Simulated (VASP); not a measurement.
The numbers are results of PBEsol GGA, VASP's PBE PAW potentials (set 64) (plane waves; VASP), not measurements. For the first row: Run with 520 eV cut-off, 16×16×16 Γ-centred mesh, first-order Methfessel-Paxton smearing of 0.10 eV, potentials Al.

| system | energy (eV/atom) |
|---|---|
| Al (fcc) | -4.0979 |
| Al atom | -0.2798 |

Atoms are spin-polarised in a large box without symmetry, with the spin fixed by Hund's rule, and may not be in the lowest state of each functional; no zero-point energy is added.

Task: From the energies in the table, work out the cohesive energy per atom of Al.

Result: The references average (1×(-0.2798))/1 = -0.2798 eV, so the cohesive energy is -0.2798 − (-4.0979) = 3.818 eV/atom. Measured: 3.430 eV/atom at 0 K (as given by Daniel Mejia-Rodriguez et al., Physical Review B (2018), arXiv:1807.09216; static lattice: zero-point vibration energy added).

The compound is Al in the fcc structure.
